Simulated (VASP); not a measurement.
# MnAu2 (I4/mmm) in VASP: notebook

The runs below take MnAu2 through single point, band structure, with PBE.

All numbers are computed with VASP 6.6.1; they aren't measurements. Logs are shortened: lines on timing, memory, paths and dates and some standing lists are left out, and cuts for length are marked.

### Step 1. The crystal as given

The structure is tetragonal, space group I4/mmm (No. 139). The conventional cell has a = 3.363 Å, b = 3.363 Å, c = 8.592 Å, α = 90.00°, β = 90.00°, γ = 90.00°. Around Au (site symmetry 4mm) lie 5 Au at 2.58 to 2.93 Å and 4 Mn at 2.70 Å. Mn (site symmetry 4/mmm) is surrounded by 10 Au at 2.70 to 3.01 Å.

### Step 2. Single point, PBE, collinear spin, ferromagnetic start, 16.19 Å³/atom (strain = -0.04)

INCAR reads:

```
SYSTEM = MnAu2
PREC     = Accurate       ! precision mode
ENCUT    = 520            ! plane-wave cutoff, eV
EDIFF    = 1E-7           ! SCF threshold, eV
ISMEAR   = -1             ! smearing method
SIGMA    = 0.05           ! smearing width, eV
LREAL    = .FALSE.        ! projectors in reciprocal space
LASPH    = .TRUE.         ! aspherical terms in the spheres
NELM     = 150            ! most SCF steps
ALGO     = Normal         ! electronic algorithm
ISIF     = 2              ! what is computed and relaxed
LWAVE    = .FALSE.        ! write WAVECAR
LCHARG   = .FALSE.        ! write CHGCAR
ISPIN    = 2              ! spin polarisation
MAGMOM   = 0 0 4          ! initial moments
LORBIT   = 11             ! projections on sites
LMAXMIX  = 4              ! l up to which the mixer works
GGA      = PE             ! functional
NBANDS   = 28             ! bands
```

KPOINTS reads:

```
Automatic mesh
0
G
  8 8 8
  0 0 0
```

POSCAR reads:

```
MnAu2
1.0
   -1.7151300000      1.7151300000      4.2960000000
    1.7151300000     -1.7151300000      4.2960000000
    1.6478700000      1.6478700000     -4.2960000000
Au Mn
2 1
Direct
    0.6500000000      0.6500000000      0.0000000000
    0.3500000000      0.3500000000      0.0000000000
    0.0000000000      0.0000000000      0.0000000000
```

Potentials or basis: VASP PAW PBE potentials, release 64 (Au, Mn_pv).

Command:

```sh
> cat potpaw_PBE.64/Au/POTCAR potpaw_PBE.64/Mn_pv/POTCAR > POTCAR
> mpirun -np 1 vasp_std > vasp.out
```

OUTCAR:

```text
SYSTEM = MnAu2
   PREC = Accurate
   ENCUT = 520
   EDIFF = 1E-7
   ISMEAR = -1
   LREAL = .FALSE.
   LASPH = .TRUE.
   NELM = 150
   ISIF = 2
   ISPIN = 2
   LORBIT = 11
   GGA = PE

 ion  position               nearest neighbor table
   1  0.650  0.650  0.000-   2 2.58   3 2.66   3 2.66   3 2.75   3 2.75   2 2.90   2 2.90   2 2.97
                             2 2.97   3 3.01
   2  0.350  0.350  0.000-   1 2.58   3 2.66   3 2.66   3 2.75   3 2.75   1 2.90   1 2.90   1 2.97
                             1 2.97   3 3.01
   3  0.000  0.000  0.000-   1 2.66   2 2.66   1 2.66   2 2.66   1 2.75   2 2.75   2 2.75   1 2.75
                             1 3.01   2 3.01

  LATTYP: Found a face centered orthorhombic cell.
 ALAT       =     4.6608802061
 B/A-ratio  =     1.0408163265
 C/A-ratio  =     1.8434286272

  Lattice vectors:

 A1 = (  -1.7151300000,   1.7151300000,   4.2960000000)
 A2 = (   1.6478700000,   1.6478700000,   4.2960000000)
 A3 = (  -0.0672600000,   3.3630000000,   0.0000000000)

Analysis of symmetry for initial positions (statically):
=====================================================================
 Subroutine PRICEL returns:
 Original cell was already a primitive cell.

 Routine SETGRP: Setting up the symmetry group for a
 face centered orthorhombic supercell.

 Subroutine GETGRP returns: Found  8 space group operations
 (whereof  8 operations were pure point group operations)
 out of a pool of  8 trial point group operations.

The static configuration has the point symmetry D_2h.

Analysis of symmetry for dynamics (positions and initial velocities):
=====================================================================
 Subroutine PRICEL returns:
 Original cell was already a primitive cell.

 Routine SETGRP: Setting up the symmetry group for a
 face centered orthorhombic supercell.

 Subroutine GETGRP returns: Found  8 space group operations
 (whereof  8 operations were pure point group operations)
 out of a pool of  8 trial point group operations.

The dynamic configuration has the point symmetry D_2h.

Analysis of structural, dynamic, and magnetic symmetry:
=====================================================================
 Subroutine PRICEL returns:
 Original cell was already a primitive cell.

 Routine SETGRP: Setting up the symmetry group for a
 face centered orthorhombic supercell.

 Subroutine GETGRP returns: Found  8 space group operations
 (whereof  8 operations were pure point group operations)
 out of a pool of  8 trial point group operations.

[... 126 lines left out ...]
   LORBIT       =     11    0 simple, 1 ext, 2 COOP (PROOUT), +10 PAW based schemes
   GGA     = PE    functional components
   LHFCALC =     F    Hartree Fock is set to
   AEXX    =    0.0000 exact exchange contribution
   IVDW    =     0    specifies the selected vdW correction
   LEPSILON=     F    determine dielectric tensor
   LRPA    =     F    only Hartree local field effects (RPA)
 spin polarized calculation
  energy-cutoff  :      520.00
  volume of cell :       48.57
 maximum number of plane-waves:      1328
 NGX is ok and might be reduce to    40
   NGX = 19   NGY = 19   NGZ = 19

 number of electron      35.0000004 magnetization       4.0121189

 Free energy of the ion-electron system (eV)
  ---------------------------------------------------
  ext. energy  EPLUGINS =         0.00000000
  ---------------------------------------------------
  free energy    TOTEN  =       -15.53549577 eV

  energy without entropy =      -15.52563099  energy(sigma->0) =      -15.53056338

 E-fermi :   9.1753     XC(G=0): -12.5359

 val. band max:        9.1731886663   @ k =   0.3750  -0.0000   0.2500
 cond. band min:       9.1910439550   @ k =  -0.3750   0.1250   0.0000
 fundamental gap:      0.0178552887
 Fermi energy:         9.1753016931

 spin component 1

 k-point     1 :       0.0000    0.0000    0.0000
  band No.  band energies     occupation
      1     -40.8897      1.00000
      2     -40.8549      1.00000
      3     -40.8408      1.00000
      4      -0.4523      1.00000
      5       3.4209      1.00000
      6       3.4491      1.00000
[... 733 lines left out ...]
     27      23.1155      0.00000
     28      24.1093      0.00000

 [... further k-points ...]

 spin component 2

 k-point     1 :       0.0000    0.0000    0.0000
  band No.  band energies     occupation
      1     -36.8218      1.00000
      2     -36.7980      1.00000
      3     -36.7943      1.00000
      4      -0.2763      1.00000
      5       3.4582      1.00000
      6       3.5056      1.00000
[... 733 lines left out ...]
     27      23.6703      0.00000
     28      24.4725      0.00000

 [... further k-points ...]

------------------------ aborting loop because EDIFF is reached ----------------------------------------

  FORCE on cell =-STRESS in cart. coord.  units (eV):
  Direction    XX          YY          ZZ          XY          YZ          ZX
  --------------------------------------------------------------------------------------
  -------------------------------------------------------------------------------------
  Total        1.8108000      1.8108000      4.8137969      1.1713336      0.0000000      0.0000000
  in kB       59.7360917     59.7360917    158.8013122     38.6408744      0.0000000      0.0000000
  external PRESSURE =      92.7578319 kB  Pullay stress =       0.0000000 kB

 VOLUME and BASIS-vectors are now :
 -----------------------------------------------------------------------------
  energy-cutoff  :      520.00
  volume of cell :       48.57
      direct lattice vectors                 reciprocal lattice vectors
    -1.715130000  1.715130000  4.296000000     0.005949451  0.297472542  0.116387337
     1.715130000 -1.715130000  4.296000000     0.297472542  0.005949451  0.116387337
     1.647870000  1.647870000 -4.296000000     0.303421993  0.303421993  0.000000000

 POSITION                                       TOTAL-FORCE (eV/Angst)
 -----------------------------------------------------------------------------------
      0.00000      0.00000      5.58480        -0.000000     -0.000000      2.116391
      0.00000      0.00000      3.00720         0.000000      0.000000     -2.116391
      0.00000      0.00000      0.00000         0.000000      0.000000      0.000000
 -----------------------------------------------------------------------------------
    total drift:                                0.000000      0.000000      0.000000

  FREE ENERGIE OF THE ION-ELECTRON SYSTEM (eV)
  ---------------------------------------------------
  free  energy   TOTEN  =       -15.5354957653 eV

  energy  without entropy=      -15.5256309912  energy(sigma->0) =      -15.53056338

 total charge

# of ion       s       p       d       tot
------------------------------------------
    1        0.644   0.418   8.700   9.762
    2        0.644   0.418   8.700   9.762
    3        0.278   6.228   4.974  11.479
--------------------------------------------------
tot          1.567   7.064  22.373  31.004

 magnetization (x)

# of ion       s       p       d       tot
------------------------------------------
    1       -0.034  -0.023   0.108   0.050
    2       -0.034  -0.023   0.108   0.050
    3        0.029   0.019   3.756   3.804
--------------------------------------------------
tot         -0.040  -0.028   3.972   3.904
```

stdout:

```text
POSCAR found type information on POSCAR AuMn
 POSCAR found :  2 types and       3 ions
 scaLAPACK will be used
 LDA part: xc-table for (Slater+PW92), standard interpolation
 POSCAR, INCAR and KPOINTS ok, starting setup
 FFT: planning ... GRIDC
 FFT: planning ... GRID_SOFT
 FFT: planning ... GRID
 WAVECAR not read
 entering main loop
```

It took 7 min on 1 thread of Intel Xeon Platinum 8375C at 2.90GHz (Ice Lake), shared host; peak memory 0.41 GiB.

What came out:

```
Free energy                                           : -15.5355 eV
Pressure                                              : 9.3 GPa
Largest force                                         : 2.116 eV/Å
Band gap on the k mesh                                : none (metal or under the smearing width)
Net moment                                            : 4.01 μB per cell
Site moments                                          : Au +0.05; Mn +3.80 μB
Valence electrons inside the program's atomic spheres : Au 9.76; Mn 11.48
```

Caveat: forces of over 1 eV/Å show positions far from the minimum, so gaps and moduli don't describe the material at rest.

### Step 3. Single point, PBE, collinear spin, ferromagnetic start, 16.19 Å³/atom (strain = -0.02)

INCAR is that of step 2.

KPOINTS is that of step 2.

POSCAR reads:

```
MnAu2
1.0
   -1.6983150000      1.6983150000      4.2960000000
    1.6983150000     -1.6983150000      4.2960000000
    1.6646850000      1.6646850000     -4.2960000000
Au Mn
2 1
Direct
    0.6500000000      0.6500000000      0.0000000000
    0.3500000000      0.3500000000      0.0000000000
    0.0000000000      0.0000000000      0.0000000000
```

Potentials or basis: VASP PAW PBE potentials, release 64 (Au, Mn_pv).

Command:

```sh
> cat potpaw_PBE.64/Au/POTCAR potpaw_PBE.64/Mn_pv/POTCAR > POTCAR
> mpirun -np 1 vasp_std > vasp.out
```

It took 6.5 min on 1 thread of Intel Xeon Platinum 8375C at 2.90GHz (Ice Lake), shared host; peak memory 0.41 GiB.

Results (log left out):

```yaml
Free_energy: -15.5537 eV
Pressure: 9.0 GPa
Largest_force: 2.112 eV/Å
Band_gap_on_the_k_mesh: none (metal or under the smearing width)
Net_moment: 4.01 μB per cell
Site_moments: Au +0.05; Mn +3.80 μB
Valence_electrons_inside_the_program's_atomic_spheres: Au 9.76; Mn 11.48
```

Caveat: forces of over 1 eV/Å show positions far from the minimum, so gaps and moduli don't describe the material at rest.

### Step 4. Band structure, PBE, collinear spin, ferromagnetic start

POSCAR reads:

```
MnAu2
1.0
   -1.6815000000      1.6815000000      4.2960000000
    1.6815000000     -1.6815000000      4.2960000000
    1.6815000000      1.6815000000     -4.2960000000
Au Mn
2 1
Direct
    0.6500000000      0.6500000000      0.0000000000
    0.3500000000      0.3500000000      0.0000000000
    0.0000000000      0.0000000000      0.0000000000
```

INCAR.step1 reads:

```
SYSTEM = MnAu2
PREC = Accurate
ENCUT = 520
EDIFF = 1E-7
ISMEAR = -1
SIGMA = 0.05
LREAL = .FALSE.
LASPH = .TRUE.
NELM = 150
ALGO = Fast
ISIF = 2
LWAVE = .FALSE.
LCHARG = .TRUE.
ISPIN = 2
MAGMOM = 0 0 4
LORBIT = 11
LMAXMIX = 4
GGA = PE
NBANDS = 28
```

KPOINTS.step1 reads:

```
Automatic mesh
0
G
  8 8 8
  0 0 0
```

INCAR.step2 reads:

```
SYSTEM = MnAu2
PREC = Accurate
ENCUT = 520
EDIFF = 1E-7
ISMEAR = 0
SIGMA = 0.05
LREAL = .FALSE.
LASPH = .TRUE.
NELM = 150
ALGO = Fast
ISIF = 2
LWAVE = .FALSE.
LCHARG = .FALSE.
ISPIN = 2
MAGMOM = 0 0 4
LORBIT = 11
LMAXMIX = 4
GGA = PE
NBANDS = 28
ICHARG = 11
```

KPOINTS.step2 reads:

```
path GXYSGZS1NPY1Z,XP
10
line-mode
reciprocal
 0.0000000000  0.0000000000  0.0000000000  G
-0.5000000000  0.5000000000  0.0000000000  X

-0.5000000000  0.5000000000  0.0000000000  X
-0.5000000000  0.5000000000 -0.0766011346  Y

-0.5000000000  0.5000000000 -0.0766011346  Y
-0.2883005673  0.2883005673 -0.2883005673  S

-0.2883005673  0.2883005673 -0.2883005673  S
 0.0000000000  0.0000000000  0.0000000000  G

 0.0000000000  0.0000000000  0.0000000000  G
 0.5000000000  0.5000000000 -0.5000000000  Z

 0.5000000000  0.5000000000 -0.5000000000  Z
 0.2883005673  0.7116994327 -0.7116994327  S1

 0.2883005673  0.7116994327 -0.7116994327  S1
 0.0000000000  0.5000000000 -0.5000000000  N

 0.0000000000  0.5000000000 -0.5000000000  N
-0.2500000000  0.7500000000 -0.2500000000  P

-0.2500000000  0.7500000000 -0.2500000000  P
 0.0766011346  0.9233988654 -0.5000000000  Y1

 0.0766011346  0.9233988654 -0.5000000000  Y1
 0.5000000000  0.5000000000 -0.5000000000  Z

-0.5000000000  0.5000000000  0.0000000000  X
-0.2500000000  0.7500000000 -0.2500000000  P
```

Potentials or basis: VASP PAW PBE potentials, release 64 (Au, Mn_pv).

Command:

```sh
> cat potpaw_PBE.64/Au/POTCAR potpaw_PBE.64/Mn_pv/POTCAR > POTCAR
> cp INCAR.step1 INCAR
> cp KPOINTS.step1 KPOINTS
> mpirun -np 1 vasp_std > vasp.out
> cp INCAR.step2 INCAR
> cp KPOINTS.step2 KPOINTS
> mpirun -np 1 vasp_std > vasp.out
```

OUTCAR:

```text
SYSTEM = MnAu2
   PREC = Accurate
   ENCUT = 520
   EDIFF = 1E-7
   ISMEAR = 0
   LREAL = .FALSE.
   LASPH = .TRUE.
   NELM = 150
   ISIF = 2
   ISPIN = 2
   LORBIT = 11
   GGA = PE
   ICHARG = 11

 ion  position               nearest neighbor table
   1  0.650  0.650  0.000-   2 2.58   3 2.70   3 2.70   3 2.70   3 2.70   2 2.93   2 2.93   2 2.93
                             2 2.93   3 3.01
   2  0.350  0.350  0.000-   1 2.58   3 2.70   3 2.70   3 2.70   3 2.70   1 2.93   1 2.93   1 2.93
                             1 2.93   3 3.01
   3  0.000  0.000  0.000-   1 2.70   1 2.70   1 2.70   2 2.70   1 2.70   2 2.70   2 2.70   2 2.70
                             1 3.01   2 3.01

  LATTYP: Found a body centered tetragonal cell.
 ALAT       =     3.3630000000
 C/A-ratio  =     2.5548617306

  Lattice vectors:

 A1 = (  -1.6815000000,   1.6815000000,   4.2960000000)
 A2 = (   1.6815000000,  -1.6815000000,   4.2960000000)
 A3 = (   1.6815000000,   1.6815000000,  -4.2960000000)

Analysis of symmetry for initial positions (statically):
=====================================================================
 Subroutine PRICEL returns:
 Original cell was already a primitive cell.

 Routine SETGRP: Setting up the symmetry group for a
 body centered tetragonal supercell.

 Subroutine GETGRP returns: Found 16 space group operations
 (whereof 16 operations were pure point group operations)
 out of a pool of 16 trial point group operations.

The static configuration has the point symmetry D_4h.

Analysis of symmetry for dynamics (positions and initial velocities):
=====================================================================
 Subroutine PRICEL returns:
 Original cell was already a primitive cell.

 Routine SETGRP: Setting up the symmetry group for a
 body centered tetragonal supercell.

 Subroutine GETGRP returns: Found 16 space group operations
[... 159 lines left out ...]
  ---------------------------------------------------
  free energy    TOTEN  =       -14.33045770 eV

  energy without entropy =      -14.32979958  energy(sigma->0) =      -14.33012864

 E-fermi :   8.9133     XC(G=0): -12.5353

 val. band max:        8.8915451088   @ k =  -0.0686   0.8463  -0.3889
 cond. band min:       8.9184685287   @ k =   0.0641   0.5470  -0.5470
 fundamental gap:      0.0269234199
 Fermi energy:         8.9133294625

 spin component 1

 k-point     1 :       0.0000    0.0000    0.0000
  band No.  band energies     occupation
      1     -40.8831      1.00000
      2     -40.8831      1.00000
      3     -40.8528      1.00000
      4      -0.4525      1.00000
      5       3.4243      1.00000
      6       3.4452      1.00000
[... 733 lines left out ...]
     27      21.1926      0.00000
     28      22.2060      0.00000

 [... further k-points ...]

 spin component 2

 k-point     1 :       0.0000    0.0000    0.0000
  band No.  band energies     occupation
      1     -36.8223      1.00000
      2     -36.8223      1.00000
      3     -36.8067      1.00000
      4      -0.2794      1.00000
      5       3.4521      1.00000
      6       3.5068      1.00000
[... 733 lines left out ...]
     27      21.7861      0.00000
     28      22.6270      0.00000

 [... further k-points ...]

------------------------ aborting loop because EDIFF is reached ----------------------------------------

  FORCE on cell =-STRESS in cart. coord.  units (eV):
  Direction    XX          YY          ZZ          XY          YZ          ZX
  --------------------------------------------------------------------------------------
  -------------------------------------------------------------------------------------
  Total        1.2975868      1.2975868     -0.4466059      0.0000000     -0.0000000     -0.0000000
  in kB       42.7886916     42.7886916    -14.7270925      0.0000000     -0.0000000     -0.0000000
  external PRESSURE =      23.6167636 kB  Pullay stress =       0.0000000 kB

 VOLUME and BASIS-vectors are now :
 -----------------------------------------------------------------------------
  energy-cutoff  :      520.00
  volume of cell :       48.59
      direct lattice vectors                 reciprocal lattice vectors
    -1.681500000  1.681500000  4.296000000     0.000000000  0.297353553  0.116387337
     1.681500000 -1.681500000  4.296000000     0.297353553  0.000000000  0.116387337
     1.681500000  1.681500000 -4.296000000     0.297353553  0.297353553  0.000000000

 POSITION                                       TOTAL-FORCE (eV/Angst)
 -----------------------------------------------------------------------------------
      0.00000      0.00000      5.58480        -0.000000     -0.000000      2.681361
      0.00000      0.00000      3.00720         0.000000      0.000000     -2.681361
      0.00000      0.00000      0.00000        -0.000000     -0.000000      0.000000
 -----------------------------------------------------------------------------------
    total drift:                                0.000000     -0.000000     -0.000000

  FREE ENERGIE OF THE ION-ELECTRON SYSTEM (eV)
  ---------------------------------------------------
  free  energy   TOTEN  =       -14.3304577013 eV

  energy  without entropy=      -14.3297995760  energy(sigma->0) =      -14.33012864

 total charge

# of ion       s       p       d       tot
------------------------------------------
    1        0.592   0.469   8.693   9.754
    2        0.592   0.469   8.693   9.754
    3        0.261   6.248   4.951  11.460
--------------------------------------------------
tot          1.445   7.186  22.337  30.968

 magnetization (x)

# of ion       s       p       d       tot
------------------------------------------
    1       -0.041  -0.030   0.083   0.012
    2       -0.041  -0.030   0.083   0.012
    3        0.026   0.023   3.671   3.720
--------------------------------------------------
tot         -0.056  -0.036   3.837   3.745
```

OUTCAR.step1:

```text
SYSTEM = MnAu2
   PREC = Accurate
   ENCUT = 520
   EDIFF = 1E-7
   ISMEAR = -1
   LREAL = .FALSE.
   LASPH = .TRUE.
   NELM = 150
   ISIF = 2
[... 1753 lines left out ...]
------------------------------------------
    1        0.643   0.417   8.699   9.760
    2        0.643   0.417   8.699   9.760
    3        0.277   6.227   4.972  11.475
--------------------------------------------------
tot          1.563   7.062  22.370  30.994

 magnetization (x)

# of ion       s       p       d       tot
------------------------------------------
    1       -0.035  -0.024   0.107   0.047
    2       -0.035  -0.024   0.107   0.047
    3        0.029   0.018   3.755   3.802
--------------------------------------------------
tot         -0.042  -0.030   3.968   3.897
```

Wall time 11 min (1 thread of Intel Xeon Platinum 8488C (Sapphire Rapids), shared host); peak memory 0.43 GiB.

Results:

```yaml
Band_gap_along_the_path: none (metal or under the smearing width)
Net_moment: 4.00 μB per cell
```

Caveat: the log is that of the step along the path at fixed density, whose energy, stress, charges and moments have no meaning; spin-orbit coupling is left out, which moves the levels of the heavy elements.
